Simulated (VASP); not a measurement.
# CrAuS2 (R3m) in VASP: single point with LDA+U

Aim: the single point of CrAuS2 with LDA+U.

Everything below comes from runs of VASP 6.6.1. Logs are shortened: lines on timing, memory, paths and dates and some standing lists are left out, and cuts for length are marked.

## Step 1: The cell of the first run

The structure is trigonal, space group R3m (No. 160). The conventional cell has a = 3.482 Å, b = 3.482 Å, c = 21.463 Å, α = 90.00°, β = 90.00°, γ = 120.00°. Within 3.1 Å of Cr (site symmetry 3m) lie 6 S at 2.37 to 2.38 Å. S (site symmetry 3m) has 1 Au at 2.31 Å and 3 Cr at 2.38 Å within 3.1 Å. Within 3.0 Å of S (site symmetry 3m) lie 1 Au at 2.31 Å and 3 Cr at 2.37 Å. Au (site symmetry 3m) has 2 S at 2.31 Å within 3.0 Å.

## Step 2: Single point, LDA+U, collinear spin, antiferromagnetic start

INCAR

```
  PREC = Accurate
  ENCUT = 520
  EDIFF = 1E-6
  ISMEAR = -1
  SIGMA = 0.1
  LREAL = F
  LASPH = T
  NELM = 150
  ALGO = Normal
  ISIF = 2
  LWAVE = F
  LCHARG = F
  ISPIN = 2
  MAGMOM = 3.08 -3.08 0.04 -0.04 -0.04 0.04 0 0
  LORBIT = 11
  LMAXMIX = 4
  LDAU = T
  LDAUTYPE = 2
  LDAUL = 2 -1 -1
  LDAUU = 3.5 0 0
  LDAUJ = 0 0 0
  LDAUPRINT = 1
  NBANDS = 49
  KPAR = 4
```

KPOINTS

```
Automatic mesh
0
Gamma
  10 10 5
```

POSCAR

```
CrAuS2
1.0
    1.7411500000      1.0052534212      7.1543333333
   -1.7411500000      1.0052534212      7.1543333333
    0.0000000000     -4.0210136848     14.3086666666
Cr S Au
2 4 2
Direct
    0.3332666667      0.3332666667      0.1666333334
    0.3332666667      0.3332666667      0.6666333334
    0.9403000000      0.9403000000      0.4701500000
    0.9403000000      0.9403000000      0.9701500000
    0.7253000000      0.7253000000      0.3626500000
    0.7253000000      0.7253000000      0.8626500000
    0.8327000000      0.8327000000      0.4163500000
    0.8327000000      0.8327000000      0.9163500000
```

Potentials or basis: VASP PAW LDA potentials, release 64 (Cr_pv, S, Au).

Started as:

```sh
cat potpaw_LDA.64/Cr_pv/POTCAR potpaw_LDA.64/S/POTCAR potpaw_LDA.64/Au/POTCAR > POTCAR
mpirun -np 4 vasp_std > vasp.out
```

OUTCAR:

```text
PREC = Accurate
   ENCUT = 520
   EDIFF = 1E-6
   ISMEAR = -1
   LREAL = F
   LASPH = T
   NELM = 150
   ISIF = 2
   ISPIN = 2
   LORBIT = 11

 ion  position               nearest neighbor table
   1  0.333  0.333  0.167-   5 2.37   5 2.37   6 2.37   3 2.38   4 2.38   4 2.38
   2  0.333  0.333  0.667-   6 2.37   6 2.37   5 2.37   4 2.38   3 2.38   3 2.38
   3  0.940  0.940  0.470-   7 2.31   1 2.38   2 2.38   2 2.38
   4  0.940  0.940  0.970-   8 2.31   2 2.38   1 2.38   1 2.38
   5  0.725  0.725  0.363-   7 2.31   1 2.37   1 2.37   2 2.37
   6  0.725  0.725  0.863-   8 2.31   2 2.37   2 2.37   1 2.37
   7  0.833  0.833  0.416-   5 2.31   3 2.31   8 3.48   8 3.48   8 3.48   8 3.48
   8  0.833  0.833  0.916-   6 2.31   4 2.31   7 3.48   7 3.48   7 3.48   7 3.48

  LATTYP: Found a base centered monoclinic cell.
 ALAT       =    14.4492241847
 B/A-ratio  =     0.2410025587
 C/A-ratio  =     0.4174286765
 COS(beta)  =    -0.1391428922

  Lattice vectors:

 A1 = (   1.7411500000,   1.0052534212,   7.1543333333)
 A2 = (  -1.7411500000,   1.0052534212,   7.1543333333)
 A3 = (   0.0000000000,  -6.0315205272,   0.0000000000)

Analysis of symmetry for initial positions (statically):
=====================================================================
 Subroutine PRICEL returns following result:

  LATTYP: Found a trigonal (rhomboedric) cell.
 ALAT       =     7.4314617140
 COS(alpha) =     0.8902122510
[... 12 lines left out ...]
 Subroutine GETGRP returns: Found  2 space group operations
 (whereof  2 operations were pure point group operations)
 out of a pool of  4 trial point group operations.

The static configuration has the point symmetry C_1h.

Analysis of symmetry for dynamics (positions and initial velocities):
=====================================================================
 Subroutine PRICEL returns following result:

  LATTYP: Found a trigonal (rhomboedric) cell.
 ALAT       =     7.4314617140
 COS(alpha) =     0.8902122510
[... 12 lines left out ...]
 Subroutine GETGRP returns: Found  2 space group operations
 (whereof  2 operations were pure point group operations)
 out of a pool of  4 trial point group operations.

The dynamic configuration has the point symmetry C_1h.

Analysis of structural, dynamic, and magnetic symmetry:
=====================================================================
 Subroutine PRICEL returns following result:

  LATTYP: Found a trigonal (rhomboedric) cell.
 ALAT       =     7.4314617140
 COS(alpha) =     0.8902122510
[... 12 lines left out ...]
 Subroutine GETGRP returns: Found  2 space group operations
 (whereof  2 operations were pure point group operations)
 out of a pool of  4 trial point group operations.

The overall configuration has the point symmetry C_1h.

 Subroutine INISYM returns: Found  2 space group operations
 (whereof  2 operations are pure point group operations),
 and found     2 'primitive' translations

----------------------------------------------------------------------------------------

                                     Primitive cell

  volume of cell :      75.1332

  direct lattice vectors                    reciprocal lattice vectors
     1.741150000  1.005253421  7.154333333     0.287166528  0.165795672  0.046591809
    -1.741150000  1.005253421  7.154333333    -0.287166528  0.165795672  0.046591809
     0.000000000 -2.010506842  7.154333333     0.000000000 -0.331591344  0.046591809
[... 176 lines left out ...]
  o =  0.2397  v =  0.0000  0.0000  0.0000  0.0000  0.0000  0.5455  0.0000 -0.0000 -0.8381  0.0000      0.0000  0.0000  0.0000  0.0000  0.0000  0.0000  0.0000  0.0000  0.0000  0.0000
  o =  0.4025  v = -0.5491  0.0000 -0.0000  0.8357 -0.0000  0.0000  0.0000  0.0000  0.0000  0.0000      0.0000  0.0000  0.0000  0.0000  0.0000  0.0000  0.0000  0.0000  0.0000  0.0000
  o =  0.4231  v =  0.0000 -0.8429  0.0140  0.0000  0.5379  0.0000  0.0000  0.0000  0.0000  0.0000      0.0000  0.0000  0.0000  0.0000  0.0000  0.0000  0.0000  0.0000  0.0000  0.0000
  o =  0.8967  v =  0.0000 -0.0890 -0.9895 -0.0000 -0.1137  0.0000  0.0000  0.0000  0.0000  0.0000      0.0000  0.0000  0.0000  0.0000  0.0000  0.0000  0.0000  0.0000  0.0000  0.0000
  o =  0.9031  v = -0.8357  0.0000  0.0000 -0.5491  0.0000  0.0000  0.0000  0.0000  0.0000  0.0000      0.0000  0.0000  0.0000  0.0000  0.0000  0.0000  0.0000  0.0000  0.0000  0.0000
  o =  0.9046  v =  0.0000  0.5307 -0.1437 -0.0000  0.8353  0.0000  0.0000  0.0000  0.0000  0.0000      0.0000  0.0000  0.0000  0.0000  0.0000  0.0000  0.0000  0.0000  0.0000  0.0000

atom =   2  type =  1  l = 2

 onsite density matrix

spin component  1

  0.1021 -0.0000 -0.0000 -0.0896  0.0000
 -0.0000  0.1739  0.0000  0.0000 -0.0832
 -0.0000  0.0000  0.0285 -0.0000 -0.0029
 -0.0896  0.0000 -0.0000  0.1814 -0.0000
  0.0000 -0.0832 -0.0029 -0.0000  0.1016

spin component  2

  0.7522  0.0000 -0.0000  0.2298 -0.0000
  0.0000  0.5624  0.0050  0.0000  0.2183
 -0.0000  0.0050  0.8968  0.0000 -0.0045
  0.2298  0.0000  0.0000  0.5535  0.0000
 -0.0000  0.2183 -0.0045  0.0000  0.7652

 occupancies and eigenvectors

  o =  0.0282  v =  0.0000  0.0632  0.9918 -0.0000  0.1108  0.0000  0.0000  0.0000  0.0000  0.0000      0.0000  0.0000  0.0000  0.0000  0.0000  0.0000  0.0000  0.0000  0.0000  0.0000
  o =  0.0438  v = -0.8381  0.0000 -0.0000 -0.5455  0.0000  0.0000  0.0000  0.0000  0.0000  0.0000      0.0000  0.0000  0.0000  0.0000  0.0000  0.0000  0.0000  0.0000  0.0000  0.0000
  o =  0.0473  v =  0.0000  0.5450 -0.1273  0.0000  0.8287  0.0000  0.0000  0.0000  0.0000  0.0000      0.0000  0.0000  0.0000  0.0000  0.0000  0.0000  0.0000  0.0000  0.0000  0.0000
  o =  0.2285  v =  0.0000  0.8361  0.0079 -0.0000 -0.5486  0.0000  0.0000  0.0000  0.0000  0.0000      0.0000  0.0000  0.0000  0.0000  0.0000  0.0000  0.0000  0.0000  0.0000  0.0000
  o =  0.2397  v =  0.5455  0.0000 -0.0000 -0.8381  0.0000  0.0000  0.0000  0.0000  0.0000  0.0000      0.0000  0.0000  0.0000  0.0000  0.0000  0.0000  0.0000  0.0000  0.0000  0.0000
  o =  0.4025  v =  0.0000  0.0000  0.0000  0.0000  0.0000  0.5491 -0.0000  0.0000 -0.8357  0.0000      0.0000  0.0000  0.0000  0.0000  0.0000  0.0000  0.0000  0.0000  0.0000  0.0000
  o =  0.4231  v =  0.0000  0.0000  0.0000  0.0000  0.0000 -0.0000 -0.8429  0.0140  0.0000  0.5379      0.0000  0.0000  0.0000  0.0000  0.0000  0.0000  0.0000  0.0000  0.0000  0.0000
  o =  0.8967  v =  0.0000  0.0000  0.0000  0.0000  0.0000  0.0000  0.0890  0.9895  0.0000  0.1137      0.0000  0.0000  0.0000  0.0000  0.0000  0.0000  0.0000  0.0000  0.0000  0.0000
  o =  0.9031  v =  0.0000  0.0000  0.0000  0.0000  0.0000  0.8357  0.0000 -0.0000  0.5491  0.0000      0.0000  0.0000  0.0000  0.0000  0.0000  0.0000  0.0000  0.0000  0.0000  0.0000
  o =  0.9046  v =  0.0000  0.0000  0.0000  0.0000  0.0000 -0.0000  0.5307 -0.1437 -0.0000  0.8353      0.0000  0.0000  0.0000  0.0000  0.0000  0.0000  0.0000  0.0000  0.0000  0.0000

 number of electron      69.9999990 magnetization       0.0000000

 Free energy of the ion-electron system (eV)
  ---------------------------------------------------
  ext. energy  EPLUGINS =         0.00000000
  ---------------------------------------------------
  free energy    TOTEN  =       -47.37907034 eV

  energy without entropy =      -47.37751157  energy(sigma->0) =      -47.37829096

 E-fermi :   5.9923     XC(G=0): -10.8866

 val. band max:        5.6533655004   @ k =   0.5000   0.5000   0.0000
 cond. band min:       6.4877011003   @ k =   0.4000   0.4000   0.2000
 fundamental gap:      0.8343355998
 Fermi energy:         5.9923128874

 spin component 1

 k-point     1 :       0.0000    0.0000    0.0000
  band No.  band energies     occupation
      1     -38.3145      1.00000
      2     -38.2948      1.00000
      3     -38.2816      1.00000
      4     -35.5836      1.00000
      5     -35.5298      1.00000
      6     -35.5175      1.00000
[... 2393 lines left out ...]
     46      11.1261      0.00000
     47      12.1916      0.00000

 [... further k-points ...]

 [bands above 47 left out]

------------------------ aborting loop because EDIFF is reached ----------------------------------------

  FORCE on cell =-STRESS in cart. coord.  units (eV):
  Direction    XX          YY          ZZ          XY          YZ          ZX
  --------------------------------------------------------------------------------------
  -------------------------------------------------------------------------------------
  Total       -1.1624734     -1.7406807     -4.9456518      0.0000000      0.2500443      0.0000000
  in kB      -12.3945699    -18.5595544    -52.7317221      0.0000000      2.6660321      0.0000000
  external PRESSURE =     -27.8952821 kB  Pullay stress =       0.0000000 kB

 VOLUME and BASIS-vectors are now :
 -----------------------------------------------------------------------------
  energy-cutoff  :      520.00
  volume of cell :      150.27
      direct lattice vectors                 reciprocal lattice vectors
     1.741150000  1.005253421  7.154333333     0.287166528  0.165795672  0.046591809
    -1.741150000  1.005253421  7.154333333    -0.287166528  0.165795672  0.046591809
     0.000000000 -4.021013685 14.308666667     0.000000000 -0.165795672  0.023295905

 POSITION                                       TOTAL-FORCE (eV/Angst)
 -----------------------------------------------------------------------------------
      0.00000     -0.00000      7.15290         0.000000     -0.003859     -0.155279
      0.00000     -2.01051     14.30724         0.000000     -0.003859     -0.155279
      0.00000      0.00000     20.18166         0.000000     -0.030282     -0.369433
      0.00000     -2.01051     27.33599         0.000000     -0.030282     -0.369433
      0.00000     -0.00000     15.56711         0.000000      0.033216      0.483386
      0.00000     -2.01051     22.72145         0.000000      0.033216      0.483386
      0.00000      0.00000     17.87224         0.000000      0.000925      0.041327
      0.00000     -2.01051     25.02657         0.000000      0.000925      0.041327
 -----------------------------------------------------------------------------------
    total drift:                               -0.000000      0.000006     -0.000533

  FREE ENERGIE OF THE ION-ELECTRON SYSTEM (eV)
  ---------------------------------------------------
  free  energy   TOTEN  =       -47.3790703444 eV

  energy  without entropy=      -47.3775115700  energy(sigma->0) =      -47.37829096

 total charge

# of ion       s       p       d       tot
------------------------------------------
    1        0.303   6.318   4.089  10.710
    2        0.303   6.318   4.089  10.710
    3        1.318   2.415   0.000   3.734
    4        1.318   2.415   0.000   3.734
    5        1.318   2.421   0.000   3.738
    6        1.318   2.421   0.000   3.738
    7        0.622   0.276   8.760   9.658
    8        0.622   0.276   8.760   9.658
--------------------------------------------------
tot          7.121  22.859  25.699  55.679

 magnetization (x)

# of ion       s       p       d       tot
------------------------------------------
    1        0.020   0.023   2.935   2.977
    2       -0.020  -0.023  -2.935  -2.977
    3        0.002   0.026   0.000   0.028
    4       -0.002  -0.026   0.000  -0.028
    5       -0.002  -0.026   0.000  -0.028
    6        0.002   0.026   0.000   0.028
    7        0.000   0.000  -0.000   0.000
    8       -0.000  -0.000   0.000  -0.000
--------------------------------------------------
tot          0.000   0.000   0.000   0.000
```

Wall time 27 min (4 MPI ranks of AMD EPYC 9R45 (Zen 5), shared host); peak memory 1.7 GiB.

Results:

```yaml
Free_energy: -47.3791 eV
Pressure: -2.8 GPa
Largest_force: 0.485 eV/Å
Band_gap_on_the_k_mesh: 0.83 eV
Net_moment: 0.00 μB per cell
Site_moments: Cr +2.98, -2.98; S +0.03, -0.03 (each value once); Au +0.00, -0.00 μB
Valence_electrons_inside_the_program's_atomic_spheres: Cr 10.71; S 3.73, 3.74 (each value once); Au 9.66
```

Forces in eV/Å, atoms in the order of the input:
```
Cr   0.000 -0.004 -0.155
Cr   0.000 -0.004 -0.155
S    0.000 -0.030 -0.369
S    0.000 -0.030 -0.369
S    0.000  0.033  0.483
S    0.000  0.033  0.483
Au   0.000  0.001  0.041
Au   0.000  0.001  0.041
```

Levels at points of the mesh, in eV from the valence-band top:
Spin up:
```
           k point  band 33  band 34  band 35  band 36  band 37  band 38
(0.00, 0.00, 0.00)    -0.90    -0.67    -0.66     1.10     1.65     1.73
(0.50, 0.00, 0.00)    -1.51    -0.90    -0.87     1.21     1.73     2.12
(0.50, 0.50, 0.00)    -0.97     0.00     0.00     1.35     1.71     2.05
```
Spin down:
```
           k point  band 31  band 32  band 33  band 34  band 35  band 36  band 37  band 38  band 39  band 40
(0.00, 0.00, 0.00)    -1.67    -1.51    -0.90    -0.67    -0.66     1.10     1.65     1.73     1.90     2.83
(0.50, 0.00, 0.00)    -2.10    -1.79    -1.51    -0.90    -0.87     1.21     1.73     2.12     2.36     2.45
(0.50, 0.50, 0.00)    -1.87    -1.66    -0.97     0.00     0.00     1.35     1.71     2.05     2.45     2.94
```

Eigenvalues of the final occupation matrices:
```csv
site,spin,trace,eigenvalues
site 1 d,1,3.53,0.40 0.42 0.90 0.90 0.90
site 1 d,2,0.59,0.03 0.04 0.05 0.23 0.24
site 2 d,1,0.59,0.03 0.04 0.05 0.23 0.24
site 2 d,2,3.53,0.40 0.42 0.90 0.90 0.90
```

Caveat: the antiferromagnetic order is the one typed at the start, and another may lie lower; spin-orbit coupling is left out, which moves the levels of the heavy elements. The state reached can hang on the start; a lower one may exist.
